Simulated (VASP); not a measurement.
# Gap, carriers and strain in HfS2, part 6 of 10

Wanted: where the band edges of HfS2 lie, how heavy the carriers are and how strain moves the gap. The start is a computed cell from the Materials Project.

VASP 6.6.1, plane waves and PAW; the level of theory is named at each step.

So far, least gap on mesh and path (eV): step 3 (bands on a dense mesh, PBE) 1.17; step 5 (bands with spin-orbit coupling, PBE, spin-orbit coupling) 1.11; step 8 (bands on the mesh of the strain series, PBE) 1.17.

**9. Strained cell, atoms relaxed, strain hydrostatic -0.5 %**

Level of this step: PBE; plane waves and PAW (Hf_pv, S) (VASP).

Strain can move atoms inside the cell where symmetry leaves them free, so a relaxation comes before the gap is read.

INCAR

```
SYSTEM = HfS2
PREC = Accurate
ENCUT = 400
EDIFF = 1E-06
NELM = 100
ISMEAR = 0
SIGMA = 0.02
LREAL = .FALSE.
ALGO = Normal
GGA = PE
NBANDS = 17
LASPH = .TRUE.
LORBIT = 11
LWAVE = .FALSE.
LCHARG = .FALSE.
KPAR = 4
IBRION = 2
NSW = 30
ISIF = 2
EDIFFG = -0.003
```

POSCAR

```
HfS2
1.0
    3.6214656800      0.0000000000      0.0000000000
   -1.8107328400      3.1362817900      0.0000000000
    0.0000000000      0.0000000000      6.0252841900
Hf S
1 2
Direct
    0.0000000000      0.0000000000      0.0000000000
    0.6666670000      0.3333330000      0.7618284402
    0.3333330000      0.6666670000      0.2381715598
```

KPOINTS

```
Automatic mesh
0
Gamma
8 8 6
0 0 0
```

PAW data sets: Hf_pv and S (PBE family, release 64).

On the command line:

```bash
> mpirun -np 4 vasp_std
```

Output:

```text
[... set-up lines as in an earlier step ...]
 entering main loop
       N       E                     dE             d eps       ncg     rms          rms(c)
DAV:   1     0.821780038550E+02    0.82178E+02   -0.96130E+03  1708   0.932E+02
DAV:   2    -0.200883574598E+02   -0.10227E+03   -0.99785E+02  2264   0.220E+02
DAV:   3    -0.246449183223E+02   -0.45566E+01   -0.45450E+01  2264   0.426E+01
DAV:   4    -0.247005865361E+02   -0.55668E-01   -0.55642E-01  2445   0.546E+00
DAV:   5    -0.247017690820E+02   -0.11825E-02   -0.11824E-02  2351   0.723E-01    0.501E+01
DAV:   6    -0.230004064872E+02    0.17014E+01   -0.47289E+00  1963   0.105E+01    0.371E+01
DAV:   7    -0.229674117772E+02    0.32995E-01   -0.17307E+00  2327   0.758E+00    0.341E+00
DAV:   8    -0.229040644843E+02    0.63347E-01   -0.29785E-01  2054   0.309E+00    0.182E+00
DAV:   9    -0.229012135922E+02    0.28509E-02   -0.27038E-02  2291   0.998E-01    0.749E-01
DAV:  10    -0.229013260629E+02   -0.11247E-03   -0.29906E-03  2200   0.291E-01    0.364E-01
DAV:  11    -0.229013988654E+02   -0.72803E-04   -0.14842E-04  2218   0.837E-02    0.164E-01
DAV:  12    -0.229013984776E+02    0.38789E-06   -0.29346E-05  2200   0.299E-02    0.286E-02
DAV:  13    -0.229014013063E+02   -0.28287E-05   -0.63564E-06  2060   0.145E-02    0.954E-03
DAV:  14    -0.229014015708E+02   -0.26449E-06   -0.77097E-07  1791   0.556E-03
   1 F= -.22901402E+02 E0= -.22901402E+02  d E =-.229014E+02
 curvature:   0.00 expect dE= 0.000E+00 dE for cont linesearch  0.000E+00
 trial: gam= 0.00000 g(F)=  0.316E-02 g(S)=  0.000E+00 ort = 0.000E+00 (trialstep = 0.100E+01)
 search vector abs. value=  0.316E-02
 bond charge predicted
       N       E                     dE             d eps       ncg     rms          rms(c)
DAV:   1    -0.229030805458E+02   -0.16792E-02   -0.16245E-01  1718   0.184E+00    0.487E-01
DAV:   2    -0.229036239068E+02   -0.54336E-03   -0.71341E-03  2205   0.477E-01    0.293E-01
DAV:   3    -0.229036016163E+02    0.22291E-04   -0.13088E-04  2280   0.727E-02    0.118E-01
DAV:   4    -0.229035983054E+02    0.33109E-05   -0.32576E-05  2181   0.285E-02    0.353E-02
DAV:   5    -0.229035979109E+02    0.39443E-06   -0.10173E-06  1385   0.668E-03
   2 F= -.22903598E+02 E0= -.22903598E+02  d E =-.219634E-02
[...]
3 F= -.22904006E+02 E0= -.22904006E+02  d E =-.260426E-02
 curvature:  -0.83 expect dE=-0.989E-06 dE for cont linesearch -0.989E-06
 ZBRENT: interpolating
 opt :   1.6617  next Energy=   -22.904007 (dE=-0.261E-02)
 bond charge predicted
       N       E                     dE             d eps       ncg     rms          rms(c)
DAV:   1    -0.229040062427E+02   -0.11563E-06   -0.17550E-04  1736   0.601E-02    0.163E-02
DAV:   2    -0.229040069087E+02   -0.66601E-06   -0.72797E-06  2177   0.155E-02
   4 F= -.22904007E+02 E0= -.22904007E+02  d E =-.260534E-02
 curvature:  -0.84 expect dE=-0.280E-07 dE for cont linesearch -0.280E-07
 trial: gam=-0.00324 g(F)=  0.334E-07 g(S)=  0.000E+00 ort = 0.103E-04 (trialstep = 0.113E+01)
 search vector abs. value=  0.100E-09
 reached required accuracy - stopping structural energy minimisation
```

Run time: 25 s. Hardware: 4 MPI ranks of Intel Xeon Platinum 8488C (Sapphire Rapids), shared host; peak memory 0.72 GiB.

Parts of OUTCAR (step 9):

```text
   ENCUT  =  400.0 eV  29.40 Ry    5.42 a.u.   5.91  5.91  9.83*2*pi/ulx,y,z

   NELECT =      22.0000    total number of electrons

 E-fermi :   3.1728

 k-point     1 :       0.0000    0.0000    0.0000
  band No.  band energies     occupation
    ...
      7       0.3428      2.00000
      8       0.3428      2.00000
      9       2.9593      2.00000
     10       3.0029      2.00000
     11       3.0029      2.00000
     12       5.0654      0.00000
     13       5.0654      0.00000
     14       5.6459      0.00000
     15       8.5223      0.00000
     16       8.5223      0.00000
    ...

  Total        0.5342260      0.5342262      0.5048502      0.0000000      0.0000000      0.0000000
  in kB       12.5071581     12.5071622     11.8194198      0.0000000      0.0000000      0.0000000
  external PRESSURE =      12.2779134 kB  Pullay stress =       0.0000000 kB

 POSITION                                       TOTAL-FORCE (eV/Angst)
 -----------------------------------------------------------------------------------
      0.00000      0.00000      0.00000         0.000000      0.000000      0.000000
      1.81073      1.04543      4.57572        -0.000000     -0.000000     -0.000589
     -0.00000      2.09086      1.44956         0.000000      0.000000      0.000589
 -----------------------------------------------------------------------------------
    total drift:                                0.000000      0.000000      0.000000

  FREE ENERGIE OF THE ION-ELECTRON SYSTEM (eV)
  ---------------------------------------------------
  free  energy   TOTEN  =       -22.9040069087 eV

  energy  without entropy=      -22.9040069087  energy(sigma->0) =      -22.90400691

[... 4 parts as in an earlier step ...]

[... 13 further parts left out ...]
```

Step by step:

| step | energy less that of the first step (eV) | largest force (eV/Å) |
| --- | --- | --- |
| 1 | 0.0000 | 0.1810 |
| 2 | -0.0022 | 0.0717 |
| 3 | -0.0026 | 0.0035 |
| 4 | -0.0026 | 0.0006 |

The atoms that moved most (Å):

| atom | dx | dy | dz | length |
| --- | --- | --- | --- | --- |
| S3 | 0.000 | 0.000 | 0.015 | 0.015 |
| S2 | 0.000 | 0.000 | -0.015 | 0.015 |

The relaxed structure:

```cif
data_structure
_symmetry_space_group_name_H-M 'P 1'
_symmetry_Int_Tables_number 1
_cell_length_a 3.6215
_cell_length_b 3.6215
_cell_length_c 6.0253
_cell_angle_alpha 90.000
_cell_angle_beta 90.000
_cell_angle_gamma 120.000
_cell_volume 68.43
loop_
_atom_site_label
_atom_site_type_symbol
_atom_site_fract_x
_atom_site_fract_y
_atom_site_fract_z
_atom_site_occupancy
Hf1 Hf 0.00000 0.00000 0.00000 1
S2 S 0.66667 0.33333 0.75942 1
S3 S 0.33333 0.66667 0.24058 1
```

Numbers from this step:

- SCF cycles: 26
- bands: 17
- free energy (TOTEN): -22.90 eV
- Fermi energy: 3.173 eV
- pressure: 1.228 GPa
- valence top at k: 0, 0, 0
- gap on the k-mesh: 1.125 eV
- least direct gap on the k-mesh: 1.912 eV

The relaxation ends 0.9 meV an atom lower, with a largest force of 5.9e-4 eV/Å.

**10. Bands of the strained cell, strain hydrostatic -0.5 %**

The gap is read at the strained, relaxed geometry.

Changes to INCAR since step 9:

```diff
@@ -10,3 +10,3 @@
 GGA = PE
-NBANDS = 17
+NBANDS = 24
 LASPH = .TRUE.
@@ -16,5 +16,2 @@
 KPAR = 4
-IBRION = 2
-NSW = 30
 ISIF = 2
-EDIFFG = -0.003
```

POSCAR

```
HfS2
1.0
    3.6214656800      0.0000000000      0.0000000000
   -1.8107328400      3.1362817900      0.0000000000
    0.0000000000      0.0000000000      6.0252841900
Hf S
1 2
Direct
    0.0000000000      0.0000000000      0.0000000000
    0.6666670000      0.3333330000      0.7594203162
    0.3333330000      0.6666670000      0.2405796838
```

KPOINTS is that of step 9.

KPOINTS_OPT

```
Line mode
16
Line-mode
Reciprocal
  0.00000000   0.00000000   0.00000000 GAMMA
  0.50000000   0.00000000   0.00000000 M

  0.50000000   0.00000000   0.00000000 M
  0.33333333   0.33333333   0.00000000 K

  0.33333333   0.33333333   0.00000000 K
  0.00000000   0.00000000   0.00000000 GAMMA

  0.00000000   0.00000000   0.00000000 GAMMA
  0.00000000   0.00000000   0.50000000 A

  0.00000000   0.00000000   0.50000000 A
  0.50000000   0.00000000   0.50000000 L

  0.50000000   0.00000000   0.50000000 L
  0.33333333   0.33333333   0.50000000 H

  0.33333333   0.33333333   0.50000000 H
  0.00000000   0.00000000   0.50000000 A

  0.50000000   0.00000000   0.50000000 L
  0.50000000   0.00000000   0.00000000 M

  0.33333333   0.33333333   0.00000000 K
  0.33333333   0.33333333   0.50000000 H
```

On the command line:

```bash
> mpirun -np 4 vasp_std
```

Output:

```text
[... set-up lines as in an earlier step ...]
 entering main loop
       N       E                     dE             d eps       ncg     rms          rms(c)
DAV:   1     0.780981409832E+02    0.78098E+02   -0.88224E+03  2408   0.657E+02
DAV:   2    -0.198576444193E+02   -0.97956E+02   -0.93767E+02  2984   0.180E+02
DAV:   3    -0.246560351382E+02   -0.47984E+01   -0.47758E+01  3208   0.336E+01
DAV:   4    -0.247134572287E+02   -0.57422E-01   -0.57413E-01  2888   0.435E+00
DAV:   5    -0.247145246977E+02   -0.10675E-02   -0.10675E-02  3376   0.565E-01    0.493E+01
DAV:   6    -0.229986801043E+02    0.17158E+01   -0.30971E+00  2736   0.748E+00    0.361E+01
DAV:   7    -0.229686131679E+02    0.30067E-01   -0.12534E+00  2968   0.565E+00    0.420E+00
DAV:   8    -0.229084928307E+02    0.60120E-01   -0.23665E-01  2808   0.228E+00    0.143E+00
DAV:   9    -0.229036197459E+02    0.48731E-02   -0.27201E-02  3024   0.827E-01    0.718E-01
DAV:  10    -0.229039261123E+02   -0.30637E-03   -0.48603E-03  2896   0.292E-01    0.449E-01
DAV:  11    -0.229039962922E+02   -0.70180E-04   -0.12024E-04  3112   0.607E-02    0.844E-02
DAV:  12    -0.229040034185E+02   -0.71263E-05   -0.26931E-05  3016   0.242E-02    0.199E-02
DAV:  13    -0.229040065709E+02   -0.31524E-05   -0.60819E-06  3104   0.104E-02    0.602E-03
DAV:  14    -0.229040069388E+02   -0.36792E-06   -0.60706E-07  2568   0.372E-03
   1 F= -.22904007E+02 E0= -.22904007E+02  d E =-.260999E-30
 Start KPOINTS_OPT (optional k-point list driver)
k-point batch [1-50\144]
       N       E                     dE             ncg
DAV:   1    -0.470108647991E+04   -0.27289E+05     2424
DAV:   2    -0.942195722561E+04   -0.47209E+04     3064
DAV:   3    -0.964297053231E+04   -0.22101E+03     3200
DAV:   4    -0.964568561174E+04   -0.27151E+01     2928
DAV:   5    -0.964573655434E+04   -0.50943E-01     3344
DAV:   6    -0.964573782594E+04   -0.12716E-02     3016
DAV:   7    -0.964573786309E+04   -0.37156E-04     3296
DAV:   8    -0.964573786412E+04   -0.10249E-05     2096
DAV:   9    -0.964573786429E+04   -0.17681E-06     2344
[...]
k-point batch [101-144\144]
       N       E                     dE             ncg
DAV:   1    -0.472865222624E+02   -0.31106E+05     2120
DAV:   2    -0.415510977390E+04   -0.41078E+04     2728
DAV:   3    -0.434202933187E+04   -0.18692E+03     2816
DAV:   4    -0.434428126706E+04   -0.22519E+01     2584
DAV:   5    -0.434432386534E+04   -0.42598E-01     2904
DAV:   6    -0.434432492459E+04   -0.10593E-02     2600
DAV:   7    -0.434432495518E+04   -0.30590E-04     2912
DAV:   8    -0.434432495602E+04   -0.83276E-06     1832
```

Elapsed: 37 s, on 4 MPI ranks; peak memory 0.88 GiB.

OUTCAR, selected parts (step 10):

```text
   NELECT =      22.0000    total number of electrons

 E-fermi :   3.1597

 k-point     1 :       0.0000    0.0000    0.0000
  band No.  band energies     occupation
    ...
      7       0.3427      2.00000
      8       0.3427      2.00000
      9       2.9592      2.00000
     10       3.0028      2.00000
     11       3.0028      2.00000
     12       5.0653      0.00000
     13       5.0654      0.00000
     14       5.6457      0.00000
     15       8.5222      0.00000
     16       8.5222      0.00000
    ...

  Total        0.5345234      0.5345236      0.5049288      0.0000000      0.0000000      0.0000000
  in kB       12.5141203     12.5141244     11.8212591      0.0000000      0.0000000      0.0000000
  external PRESSURE =      12.2831679 kB  Pullay stress =       0.0000000 kB

 POSITION                                       TOTAL-FORCE (eV/Angst)
 -----------------------------------------------------------------------------------
      0.00000      0.00000      0.00000         0.000000      0.000000      0.000000
      1.81073      1.04543      4.57572         0.000000      0.000000     -0.000270
     -0.00000      2.09086      1.44956        -0.000000      0.000000      0.000270
 -----------------------------------------------------------------------------------
    total drift:                                0.000000      0.000000      0.000000

  FREE ENERGIE OF THE ION-ELECTRON SYSTEM (eV)
  ---------------------------------------------------
  free  energy   TOTEN  =       -22.9040069388 eV

  energy  without entropy=      -22.9040069388  energy(sigma->0) =      -22.90400694

[... 7 parts as in an earlier step ...]

[... 10 further parts left out ...]
```

This step gave:

```
SCF cycles                        : 14
bands                             : 24
Fermi energy                      : 3.160 eV
least gap on mesh and path        : 1.120 eV
least direct gap on mesh and path : 1.912 eV
valence top at k                  : 0.06667, 0.06667, 0
```

Electronic bands along the path, in eV, zero at the valence-band top; v1 is the highest filled band, c1 the lowest empty one:

| point | v4 | v3 | v2 | v1 | c1 | c2 | c3 | c4 |
| --- | --- | --- | --- | --- | --- | --- | --- | --- |
| Γ | -2.66 | -0.05 | 0.00 | 0.00 | 2.06 | 2.06 | 2.64 | 5.51 |
| 0.47 of the way | -2.42 | -2.41 | -0.89 | -0.32 | 1.73 | 3.20 | 3.43 | 5.41 |
| M | -2.43 | -2.39 | -1.81 | -1.20 | 1.28 | 4.14 | 4.20 | 6.31 |
| 0.47 of the way | -2.40 | -2.25 | -2.10 | -1.62 | 2.11 | 3.89 | 3.95 | 5.74 |
| K | -3.44 | -2.07 | -2.07 | -1.62 | 2.70 | 3.76 | 3.76 | 5.74 |
| 0.53 of the way | -2.84 | -2.24 | -1.47 | -0.42 | 2.26 | 2.75 | 3.91 | 5.04 |
| Γ | -2.66 | -0.05 | 0.00 | 0.00 | 2.06 | 2.06 | 2.64 | 5.51 |
| 0.47 of the way | -2.65 | -0.76 | -0.05 | -0.05 | 2.04 | 2.04 | 2.82 | 5.66 |
| A | -2.63 | -1.69 | -0.11 | -0.11 | 2.03 | 2.03 | 2.93 | 5.86 |
| 0.47 of the way | -2.43 | -2.10 | -0.89 | -0.78 | 1.66 | 3.25 | 3.82 | 4.99 |
| L | -2.51 | -2.31 | -1.00 | -0.90 | 1.12 | 4.13 | 4.23 | 5.83 |
| 0.53 of the way | -2.53 | -2.36 | -1.83 | -1.23 | 2.00 | 3.84 | 3.90 | 5.59 |
| H | -3.59 | -2.07 | -1.78 | -1.78 | 2.86 | 3.42 | 3.42 | 6.30 |
| 0.53 of the way | -2.54 | -1.94 | -1.52 | -0.74 | 2.45 | 2.48 | 4.16 | 5.20 |
| A | -2.63 | -1.69 | -0.11 | -0.11 | 2.03 | 2.03 | 2.93 | 5.86 |
| jump to L | -2.51 | -2.31 | -1.00 | -0.90 | 1.12 | 4.13 | 4.23 | 5.83 |
| 0.47 of the way | -2.46 | -2.34 | -1.29 | -1.09 | 1.21 | 4.13 | 4.21 | 5.87 |
| M | -2.43 | -2.39 | -1.81 | -1.20 | 1.28 | 4.14 | 4.20 | 6.31 |
| jump to K | -3.44 | -2.07 | -2.07 | -1.62 | 2.70 | 3.76 | 3.76 | 5.74 |
| 0.47 of the way | -3.51 | -1.93 | -1.93 | -1.81 | 2.78 | 3.60 | 3.60 | 5.98 |
| H | -3.59 | -2.07 | -1.78 | -1.78 | 2.86 | 3.42 | 3.42 | 6.30 |

Of the projections kept (Hf, S), the largest for each band there; the rest of the weight can lie on other orbitals:

| point | v4 | v3 | v2 | v1 | c1 | c2 | c3 | c4 |
| --- | --- | --- | --- | --- | --- | --- | --- | --- |
| Γ | S 0.54 | S 0.98 | S 0.93 | S 0.93 | Hf 0.98 | Hf 0.98 | Hf 0.90 | Hf 0.64 |
| M | S 0.64 | S 0.59 | S 0.85 | S 0.82 | Hf 0.78 | Hf 1.00 | Hf 0.97 | Hf 0.89 |
| K | S 0.62 | S 0.72 | S 0.72 | S 0.77 | Hf 0.98 | Hf 0.78 | Hf 0.78 | Hf 0.88 |
| Γ | S 0.54 | S 0.98 | S 0.93 | S 0.93 | Hf 0.98 | Hf 0.98 | Hf 0.90 | Hf 0.64 |
| A | S 0.53 | S 0.96 | S 0.94 | S 0.94 | Hf 0.98 | Hf 0.98 | Hf 0.81 | Hf 0.62 |
| L | S 0.60 | S 0.66 | S 0.82 | S 0.85 | Hf 0.85 | Hf 1.00 | Hf 0.97 | Hf 0.61 |

Between step 8 and this run (strain hydrostatic -0.5 %) the value for the least gap on mesh and path moves from 1.17 eV to 1.12 eV.

**11. Strained cell, atoms relaxed, strain hydrostatic 0.5 %**

Changes to INCAR since step 10:

```diff
@@ -10,3 +10,3 @@
 GGA = PE
-NBANDS = 24
+NBANDS = 17
 LASPH = .TRUE.
@@ -16,2 +16,5 @@
 KPAR = 4
+IBRION = 2
+NSW = 30
 ISIF = 2
+EDIFFG = -0.003
```

POSCAR

```
HfS2
1.0
    3.6578623200      0.0000000000      0.0000000000
   -1.8289311600      3.1678022100      0.0000000000
    0.0000000000      0.0000000000      6.0858398100
Hf S
1 2
Direct
    0.0000000000      0.0000000000      0.0000000000
    0.6666670000      0.3333330000      0.7618284402
    0.3333330000      0.6666670000      0.2381715598
```

KPOINTS is that of step 10.

On the command line:

```bash
> mpirun -np 4 vasp_std
```

Output:

```text
[... set-up lines as in an earlier step ...]
 entering main loop
       N       E                     dE             d eps       ncg     rms          rms(c)
DAV:   1     0.793000757004E+02    0.79300E+02   -0.95490E+03  1724   0.929E+02
DAV:   2    -0.201596178122E+02   -0.99460E+02   -0.96620E+02  2231   0.215E+02
DAV:   3    -0.247419479992E+02   -0.45823E+01   -0.45710E+01  2274   0.425E+01
DAV:   4    -0.247969950452E+02   -0.55047E-01   -0.55017E-01  2434   0.543E+00
[...]
DAV:  12    -0.229097925292E+02   -0.29616E-05   -0.24954E-05  2232   0.268E-02    0.303E-02
DAV:  13    -0.229097953068E+02   -0.27777E-05   -0.68789E-06  2069   0.146E-02    0.767E-03
DAV:  14    -0.229097955283E+02   -0.22149E-06   -0.88475E-07  1846   0.606E-03
   1 F= -.22909796E+02 E0= -.22909796E+02  d E =-.229098E+02
[...]
2 F= -.22912063E+02 E0= -.22912063E+02  d E =-.226792E-02
[...]
3 F= -.22912584E+02 E0= -.22912584E+02  d E =-.278813E-02
[...]
4 F= -.22912586E+02 E0= -.22912586E+02  d E =-.279075E-02
[...]
reached required accuracy - stopping structural energy minimisation
```

Run time: 28 s. Hardware: 4 MPI ranks; peak memory 0.73 GiB; 1.8 min of CPU time.

Parts of OUTCAR (step 11):

```text
  Total       -0.1784130     -0.1784130      0.3782252      0.0000000      0.0000000     -0.0000000
  in kB       -4.0535082     -4.0535095      8.5932038      0.0000000      0.0000000     -0.0000000
  external PRESSURE =       0.1620620 kB  Pullay stress =       0.0000000 kB

 POSITION                                       TOTAL-FORCE (eV/Angst)
 -----------------------------------------------------------------------------------
      0.00000      0.00000      0.00000        -0.000000      0.000000      0.000000
      1.82893      1.05593      4.65168        -0.000000      0.000000      0.000029
     -0.00000      2.11187      1.43416         0.000000      0.000000     -0.000029
 -----------------------------------------------------------------------------------
    total drift:                                0.000000     -0.000000      0.000000

  FREE ENERGIE OF THE ION-ELECTRON SYSTEM (eV)
  ---------------------------------------------------
  free  energy   TOTEN  =       -22.9125862808 eV

  energy  without entropy=      -22.9125862808  energy(sigma->0) =      -22.91258628

[... 2 parts as in an earlier step ...]

[... 2 further parts left out ...]
[key lines of the parts left out:]
E-fermi :   2.8694
```

Relaxation path:

| step | energy less that of the first step (eV) | largest force (eV/Å) |
| --- | --- | --- |
| 1 | 0.0000 | 0.1807 |
| 2 | -0.0023 | 0.0780 |
| 3 | -0.0028 | 0.0053 |
| 4 | -0.0028 | 0.0000 |

The atoms that moved most (Å):

| atom | dx | dy | dz | length |
| --- | --- | --- | --- | --- |
| S2 | 0.000 | 0.000 | 0.015 | 0.015 |
| S3 | 0.000 | 0.000 | -0.015 | 0.015 |

Final coordinates:

```cif
data_structure
_symmetry_space_group_name_H-M 'P 1'
_symmetry_Int_Tables_number 1
_cell_length_a 3.6579
_cell_length_b 3.6579
_cell_length_c 6.0858
_cell_angle_alpha 90.000
_cell_angle_beta 90.000
_cell_angle_gamma 120.000
_cell_volume 70.52
loop_
_atom_site_label
_atom_site_type_symbol
_atom_site_fract_x
_atom_site_fract_y
_atom_site_fract_z
_atom_site_occupancy
Hf1 Hf 0.00000 0.00000 0.00000 1
S2 S 0.66667 0.33333 0.76434 1
S3 S 0.33333 0.66667 0.23566 1
```

The relaxation ends 0.9 meV an atom lower, with a largest force of 2.9e-5 eV/Å.

(Continued in part 7 of 10.)

[Lines on the potential files, build, host, timing and source positions are cut from VASP's logs without a mark.]

[Logs are printed without paths, hosts, clocks, repeated set-up lines and the standing remarks that a program may print on its own settings, such as how far it seeks lower states.]

[Hosts, paths, dates, database ids (printed as entryN), source tags and the programs' standing remarks are cut or masked in the printed files.]

[In band tables of VASP the shares of atoms and orbitals are scaled to a sum of 1 inside the atoms' spheres.]
